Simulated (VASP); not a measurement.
# TiFeH2 (P2/m) in VASP: reference runs

Reference runs on TiFeH2: the cell as given and a disturbed copy.

Program: VASP 6.6.1. These are calculated values, not measurements. Logs are shortened: lines on timing, memory, paths and dates and some standing lists are left out, and cuts for length are marked.

**1. The crystal as given**

The structure is monoclinic, space group P2/m (No. 10). Conventional cell: a = 4.697 Å, b = 2.835 Å, c = 4.708 Å, α = 90.00°, β = 97.05°, γ = 90.00°. Fe (site symmetry m) has 2 H at 1.65 to 1.76 Å as nearest neighbours. Around Ti (site symmetry m) lie 7 H at 1.91 to 2.15 Å. Around H (site symmetry 2/m) lie 2 Fe at 1.90 Å and 4 Ti at 2.10 Å. H (site symmetry 2/m) is surrounded by 2 Ti at 1.91 Å and 4 Fe at 1.97 Å. H (site symmetry 2/m) is surrounded by 2 Fe at 1.76 Å. H (site symmetry 2/m) has 2 Fe at 1.65 Å as nearest neighbours.

**2. Single point, PBE, collinear spin, ferromagnetic start (atoms moved at random, drawn with an rms of 0.05 Å)**

INCAR

```
ALGO = Normal ; EDIFF = 1E-7
ENCUT = 520 ; GGA = PE
ISIF = 2 ; ISMEAR = -1
ISPIN = 2 ; LASPH = T
LCHARG = F ; LMAXMIX = 4
LORBIT = 11 ; LREAL = F
LWAVE = F ; MAGMOM = 3 3 1 1 0 0 0 0
NBANDS = 36 ; NELM = 120
PREC = Accurate ; SIGMA = 0.05
```

KPOINTS

```
k-points
0
Gamma
  6 9 6
```

POSCAR

```
TiFeH2
1.0
    4.6970000000      0.0000000000      0.0000000000
    0.0000000000      2.8350000000      0.0000000000
   -0.5778385306      0.0000000000      4.6724048019
Fe Ti H
2 2 4
Direct
    0.7382330000     -0.0010350000      0.1995060000
    0.2558550000      0.0109430000      0.7943800000
    0.2386550000      0.5147090000      0.2732150000
    0.7783860000      0.4914110000      0.7317010000
    0.4931730000      0.0029070000      0.4987090000
    0.5052290000      0.5048420000      0.0022960000
   -0.0041170000      0.0060220000      0.5044280000
   -0.0013620000      0.0186370000     -0.0054620000
```

Potentials or basis: VASP PAW PBE potentials, release 64 (Fe, Ti_sv, H).

Run with:

```sh
> cat potpaw_PBE.64/Fe/POTCAR potpaw_PBE.64/Ti_sv/POTCAR potpaw_PBE.64/H/POTCAR > POTCAR
> mpirun -np 1 vasp_std > vasp.out
```

OUTCAR:

```text
EDIFF = 1E-7
   ENCUT = 520
   GGA = PE
   ISIF = 2
   ISMEAR = -1
   ISPIN = 2
   LASPH = T
   LORBIT = 11
   LREAL = F
   NELM = 120
   PREC = Accurate

 ion  position               nearest neighbor table
   1  0.738  0.999  0.200-   8 1.65   7 1.76   5 1.93   6 1.94   6 1.97   4 2.63   4 2.66   3 2.71
                             3 2.75   3 2.78   2 2.78   3 2.82   4 2.85   4 2.88
   2  0.256  0.011  0.794-   8 1.62   7 1.72   5 1.89   6 2.00   4 2.61   3 2.67   4 2.67   3 2.68
                             1 2.78   3 2.82   3 2.83   4 2.85   4 2.91
   3  0.239  0.515  0.273-   6 1.89   2 2.67   2 2.68   1 2.71   1 2.75   1 2.78   2 2.82   1 2.82
                             2 2.83
   4  0.778  0.491  0.732-   2 2.61   1 2.63   1 2.66   2 2.67   2 2.85   1 2.85   1 2.88   2 2.91

   5  0.493  0.003  0.499-   2 1.89   1 1.93
   6  0.505  0.505  0.002-   3 1.89   1 1.94   1 1.97   2 2.00
   7  0.996  0.006  0.504-   2 1.72   1 1.76
   8  0.999  0.019  0.995-   2 1.62   1 1.65

  LATTYP: Found a simple monoclinic cell.
 ALAT       =     4.6970000000
 B/A-ratio  =     0.6035767511
 C/A-ratio  =     1.0023419204
 COS(beta)  =    -0.1227354568

  Lattice vectors:

 A1 = (   4.6970000000,   0.0000000000,   0.0000000000)
 A2 = (   0.0000000000,   2.8350000000,   0.0000000000)
 A3 = (  -0.5778385306,   0.0000000000,   4.6724048019)

Analysis of symmetry for initial positions (statically):
=====================================================================
 Subroutine PRICEL returns:
 Original cell was already a primitive cell.

 Routine SETGRP: Setting up the symmetry group for a
 simple monoclinic supercell.

 Subroutine GETGRP returns: Found  1 space group operations
 (whereof  1 operations were pure point group operations)
 out of a pool of  4 trial point group operations.

The static configuration has the point symmetry C_1 .

Analysis of symmetry for dynamics (positions and initial velocities):
=====================================================================
 Subroutine PRICEL returns:
 Original cell was already a primitive cell.

 Routine SETGRP: Setting up the symmetry group for a
 simple monoclinic supercell.

 Subroutine GETGRP returns: Found  1 space group operations
 (whereof  1 operations were pure point group operations)
 out of a pool of  4 trial point group operations.

The dynamic configuration has the point symmetry C_1 .

Analysis of structural, dynamic, and magnetic symmetry:
=====================================================================
 Subroutine PRICEL returns:
 Original cell was already a primitive cell.

 Routine SETGRP: Setting up the symmetry group for a
 simple monoclinic supercell.

 Subroutine GETGRP returns: Found  1 space group operations
 (whereof  1 operations were pure point group operations)
 out of a pool of  4 trial point group operations.

The overall configuration has the point symmetry C_1 .

 Subroutine INISYM returns: Found  1 space group operations
 (whereof  1 operations are pure point group operations),
 and found     1 'primitive' translations

----------------------------------------------------------------------------------------

                                     Primitive cell

  volume of cell :      62.2177

  direct lattice vectors                    reciprocal lattice vectors
     4.697000000  0.000000000  0.000000000     0.212901852  0.000000000  0.026329674
     0.000000000  2.835000000  0.000000000     0.000000000  0.352733686  0.000000000
    -0.577838531  0.000000000  4.672404802     0.000000000  0.000000000  0.214022552

  length of vectors
     4.697000000  2.835000000  4.708000000     0.214523776  0.352733686  0.214022552

  position of ions in fractional coordinates (direct lattice)
     0.738233000  0.998965000  0.199506000
     0.255855000  0.010943000  0.794380000
     0.238655000  0.514709000  0.273215000
     0.778386000  0.491411000  0.731701000
     0.493173000  0.002907000  0.498709000
     0.505229000  0.504842000  0.002296000
     0.995883000  0.006022000  0.504428000
     0.998638000  0.018637000  0.994538000

  ion indices of the primitive-cell ions
   primitive index   ion index
                 1           1
                 2           2
                 3           3
                 4           4
                 5           5
                 6           6
                 7           7
                 8           8

----------------------------------------------------------------------------------------

 KPOINTS: k-points

Automatic generation of k-mesh.
 Grid dimensions read from file:
 generate k-points for:    6    9    6

 Generating k-lattice:

  Cartesian coordinates                     Fractional coordinates (reciprocal lattice)
     0.035483642  0.000000000  0.004388279     0.166666667  0.000000000 -0.000000000
     0.000000000  0.039192632  0.000000000     0.000000000  0.111111111  0.000000000
     0.000000000  0.000000000  0.035670425     0.000000000  0.000000000  0.166666667

  Length of vectors
     0.035753963  0.039192632  0.035670425

  Shift w.r.t. Gamma in fractional coordinates (k-lattice)
     0.000000000  0.000000000  0.000000000

 Subroutine IBZKPT returns following result:
 ===========================================

 Found    164 irreducible k-points:

 Following reciprocal coordinates:
            Coordinates               Weight
  0.000000  0.000000  0.000000      1.000000
  0.166667  0.000000  0.000000      2.000000
  0.333333  0.000000  0.000000      2.000000
  0.500000  0.000000  0.000000      1.000000
  0.000000  0.111111  0.000000      2.000000
  0.166667  0.111111  0.000000      2.000000
[... 16 lines left out ...]
  0.000000  0.444444  0.000000      2.000000
  0.166667  0.444444  0.000000      2.000000
 [... further k-points ...]
   k-points           NKPTS =    164   k-points in BZ     NKDIM =    164   number of bands    NBANDS=     36
   number of dos      NEDOS =    301   number of ions     NIONS =      8
   total plane-waves  NPLWV =  31104
   dimension x,y,z NGX =    36 NGY =   24 NGZ =   36
   dimension x,y,z NGXF=    72 NGYF=   48 NGZF=   72
   ions per type =               2   2   4
   NGX,Y,Z   is equivalent  to a cutoff of  12.74, 14.07, 12.71 a.u.
   NGXF,Y,Z  is equivalent  to a cutoff of  25.48, 28.15, 25.42 a.u.
 SYSTEM =  unknown system
   PREC   = accura    normal or accurate (medium, high low for compatibility)
   ISTART =      0    job   : 0-new  1-cont  2-samecut
   ICHARG =      2    charge: 1-file 2-atom 10-const
   ISPIN  =      2    spin polarized calculation?
   LNONCOLLINEAR =      F non collinear calculations
   LSORBIT =      F    spin-orbit coupling
   LASPH  =      T    aspherical Exc in radial PAW
   ENCUT  =  520.0 eV  38.22 Ry    6.18 a.u.   8.73  5.27  8.75*2*pi/ulx,y,z
   NELM   =    120;   NELMIN=  2; NELMDL= -5     # of ELM steps
   EDIFF  = 0.1E-06   stopping-criterion for ELM
   LREAL  =      F    real-space projection
   EDIFFG = 0.1E-05   stopping-criterion for IOM
   NSW    =      0    number of steps for IOM
   IBRION =     -1    ionic relax: 0-MD 1-quasi-New 2-CG
   NFREE  =      0    steps in history (QN), initial steepest desc. (CG)
   ISIF   =      2    stress and relaxation
   ISYM   =      2    0-nonsym 1-usesym 2-fastsym
   POTIM  = 0.5000    time-step for ionic-motion
   TEBEG  =    0.0;   TEEND  =   0.0 temperature during run
   PSTRESS=    0.0 pullay stress
   NELECT =      44.0000    total number of electrons
   NUPDOWN=      -1.0000    fix difference up-down
   EMIN   =  10.00;   EMAX   =-10.00  energy-range for DOS
   EFERMI =   0.00;   METHOD = LEGACY
   ISMEAR =    -1;   SIGMA  =   0.05  broadening in eV -4-tet -1-fermi 0-gaus
   EFERMI_NEDOS =   21; number of points for ismear=-14 and -15
   IALGO  =     38    algorithm
   IMIX   =      4    mixing-type and parameters
     AMIX     =   0.40;   BMIX     =  1.00
     AMIX_MAG =   1.60;   BMIX_MAG =  1.00
  volume/ion in A,a.u.               =       7.78        52.48
  Fermi-wavevector in a.u.,A,eV,Ry     =   1.458549  2.756258 28.944561  2.127365
  Thomas-Fermi vector in A             =   2.575220
   LORBIT       =     11    0 simple, 1 ext, 2 COOP (PROOUT), +10 PAW based schemes
   GGA     = PE    functional components
   LHFCALC =     F    Hartree Fock is set to
   AEXX    =    0.0000 exact exchange contribution
   IVDW    =     0    specifies the selected vdW correction
   LEPSILON=     F    determine dielectric tensor
   LRPA    =     F    only Hartree local field effects (RPA)
 spin polarized calculation
  energy-cutoff  :      520.00
  volume of cell :       62.22
 maximum number of plane-waves:      1701
   NGX = 17   NGY = 11   NGZ = 17

 number of electron      44.0000003 magnetization       0.9472430

 Free energy of the ion-electron system (eV)
  ---------------------------------------------------
  ext. energy  EPLUGINS =         0.00000000
  ---------------------------------------------------
  free energy    TOTEN  =       -47.54274356 eV

  energy without entropy =      -47.49855611  energy(sigma->0) =      -47.52064984

 E-fermi :   7.7728     XC(G=0): -12.4535

 val. band max:        7.7652432687   @ k =  -0.1667   0.2222  -0.0000
 cond. band min:       7.7739072286   @ k =  -0.1667   0.0000   0.3333
 fundamental gap:      0.0086639599
 Fermi energy:         7.7727521660

 spin component 1

 k-point     1 :       0.0000    0.0000    0.0000
  band No.  band energies     occupation
      1     -49.2672      1.00000
      2     -49.2406      1.00000
      3     -25.6407      1.00000
      4     -25.5752      1.00000
      5     -25.4995      1.00000
      6     -25.4445      1.00000
[... 26 lines left out ...]
     33      13.6630      0.00000
     34      13.7805      0.00000
[... 820 lines left out ...]
      4     -25.7201      1.00000
      5     -25.5607      1.00000
      6     -25.5151      1.00000
[... 26 lines left out ...]
     33      12.7881      0.00000
     34      13.6728      0.00000

 [... further k-points ...]

 spin component 2

 k-point     1 :       0.0000    0.0000    0.0000
  band No.  band energies     occupation
      1     -49.2918      1.00000
      2     -49.2655      1.00000
      3     -25.6742      1.00000
      4     -25.6124      1.00000
      5     -25.5385      1.00000
      6     -25.4751      1.00000
[... 26 lines left out ...]
     33      13.7551      0.00000
     34      13.8887      0.00000
[... 820 lines left out ...]
      4     -25.7247      1.00000
      5     -25.5951      1.00000
      6     -25.5517      1.00000
[... 26 lines left out ...]
     33      12.9151      0.00000
     34      13.8043      0.00000

 [... further k-points ...]

 [bands above 34 left out]

------------------------ aborting loop because EDIFF is reached ----------------------------------------

  FORCE on cell =-STRESS in cart. coord.  units (eV):
  Direction    XX          YY          ZZ          XY          YZ          ZX
  --------------------------------------------------------------------------------------
  -------------------------------------------------------------------------------------
  Total       -1.3674336     -1.9938967     -1.4929003     -0.0042137     -0.0917312     -0.8660196
  in kB      -35.2129762    -51.3451180    -38.4438869     -0.1085080     -2.3621841    -22.3009937
  external PRESSURE =     -41.6673270 kB  Pullay stress =       0.0000000 kB

 VOLUME and BASIS-vectors are now :
 -----------------------------------------------------------------------------
  energy-cutoff  :      520.00
  volume of cell :       62.22
      direct lattice vectors                 reciprocal lattice vectors
     4.697000000  0.000000000  0.000000000     0.212901852  0.000000000  0.026329674
     0.000000000  2.835000000  0.000000000     0.000000000  0.352733686  0.000000000
    -0.577838531  0.000000000  4.672404802     0.000000000  0.000000000  0.214022552

 POSITION                                       TOTAL-FORCE (eV/Angst)
 -----------------------------------------------------------------------------------
      3.35220      2.83207      0.93217        -1.385865      0.028586      0.277880
      0.74273      0.03102      3.71166         1.670783     -0.033391     -0.204961
      0.96309      1.45920      1.27657        -0.291693     -0.126017      0.536973
      3.23327      1.39315      3.41880        -0.240226      0.201155     -0.731681
      2.02826      0.00824      2.33017         0.145710      0.037563      0.094266
      2.37173      1.43123      0.01073         0.101040     -0.000677     -0.032278
      4.38618      0.01707      2.35689         0.039297     -0.026659     -0.151393
      4.11592      0.05284      4.64688        -0.039045     -0.080559      0.211193
 -----------------------------------------------------------------------------------
    total drift:                               -0.000070     -0.000070      0.000337

  FREE ENERGIE OF THE ION-ELECTRON SYSTEM (eV)
  ---------------------------------------------------
  free  energy   TOTEN  =       -47.5427435632 eV

  energy  without entropy=      -47.4985561092  energy(sigma->0) =      -47.52064984

 total charge

# of ion       s       p       d       tot
------------------------------------------
    1        0.424   0.523   6.444   7.391
    2        0.432   0.535   6.455   7.422
    3        2.185   6.159   1.949  10.293
    4        2.187   6.162   1.957  10.306
    5        0.520   0.025   0.000   0.546
    6        0.519   0.029   0.000   0.548
    7        0.537   0.032   0.000   0.569
    8        0.567   0.041   0.000   0.607
--------------------------------------------------
tot          7.370  13.506  16.806  37.682

 magnetization (x)

# of ion       s       p       d       tot
------------------------------------------
    1        0.006   0.006   0.564   0.576
    2        0.006   0.005   0.461   0.472
    3       -0.002  -0.004  -0.026  -0.032
    4       -0.002  -0.004  -0.025  -0.031
    5       -0.000  -0.000   0.000  -0.001
    6       -0.001  -0.001   0.000  -0.002
    7       -0.004   0.002   0.000  -0.002
    8       -0.003   0.003   0.000  -0.001
--------------------------------------------------
tot         -0.001   0.007   0.974   0.980
```

Wall time 27 min (1 thread of AMD EPYC 7R13 (Zen 3), shared host); peak memory 0.58 GiB.

Results:

```yaml
Free_energy: -47.5427 eV
Pressure: -4.2 GPa
Largest_force: 1.684 eV/Å
Band_gap_on_the_k_mesh: none (metal or under the smearing width)
Net_moment: 0.95 μB per cell
Site_moments: Fe +0.58, +0.47; Ti -0.03; H -0.00 μB
Valence_electrons_inside_the_program's_atomic_spheres: Fe 7.39, 7.42; Ti 10.29, 10.31; H 0.55, 0.57, 0.61
```

Forces on the atoms (eV/Å):
```
Fe  -1.386  0.029  0.278
Fe   1.671 -0.033 -0.205
Ti  -0.292 -0.126  0.537
Ti  -0.240  0.201 -0.732
H    0.146  0.038  0.094
H    0.101 -0.001 -0.032
H    0.039 -0.027 -0.151
H   -0.039 -0.081  0.211
```

Stress tensor (GPa, compression positive):
```
-3.52 -0.01 -2.23
-0.01 -5.13 -0.24
-2.23 -0.24 -3.84
```

(Continued in part 2 of 2.)
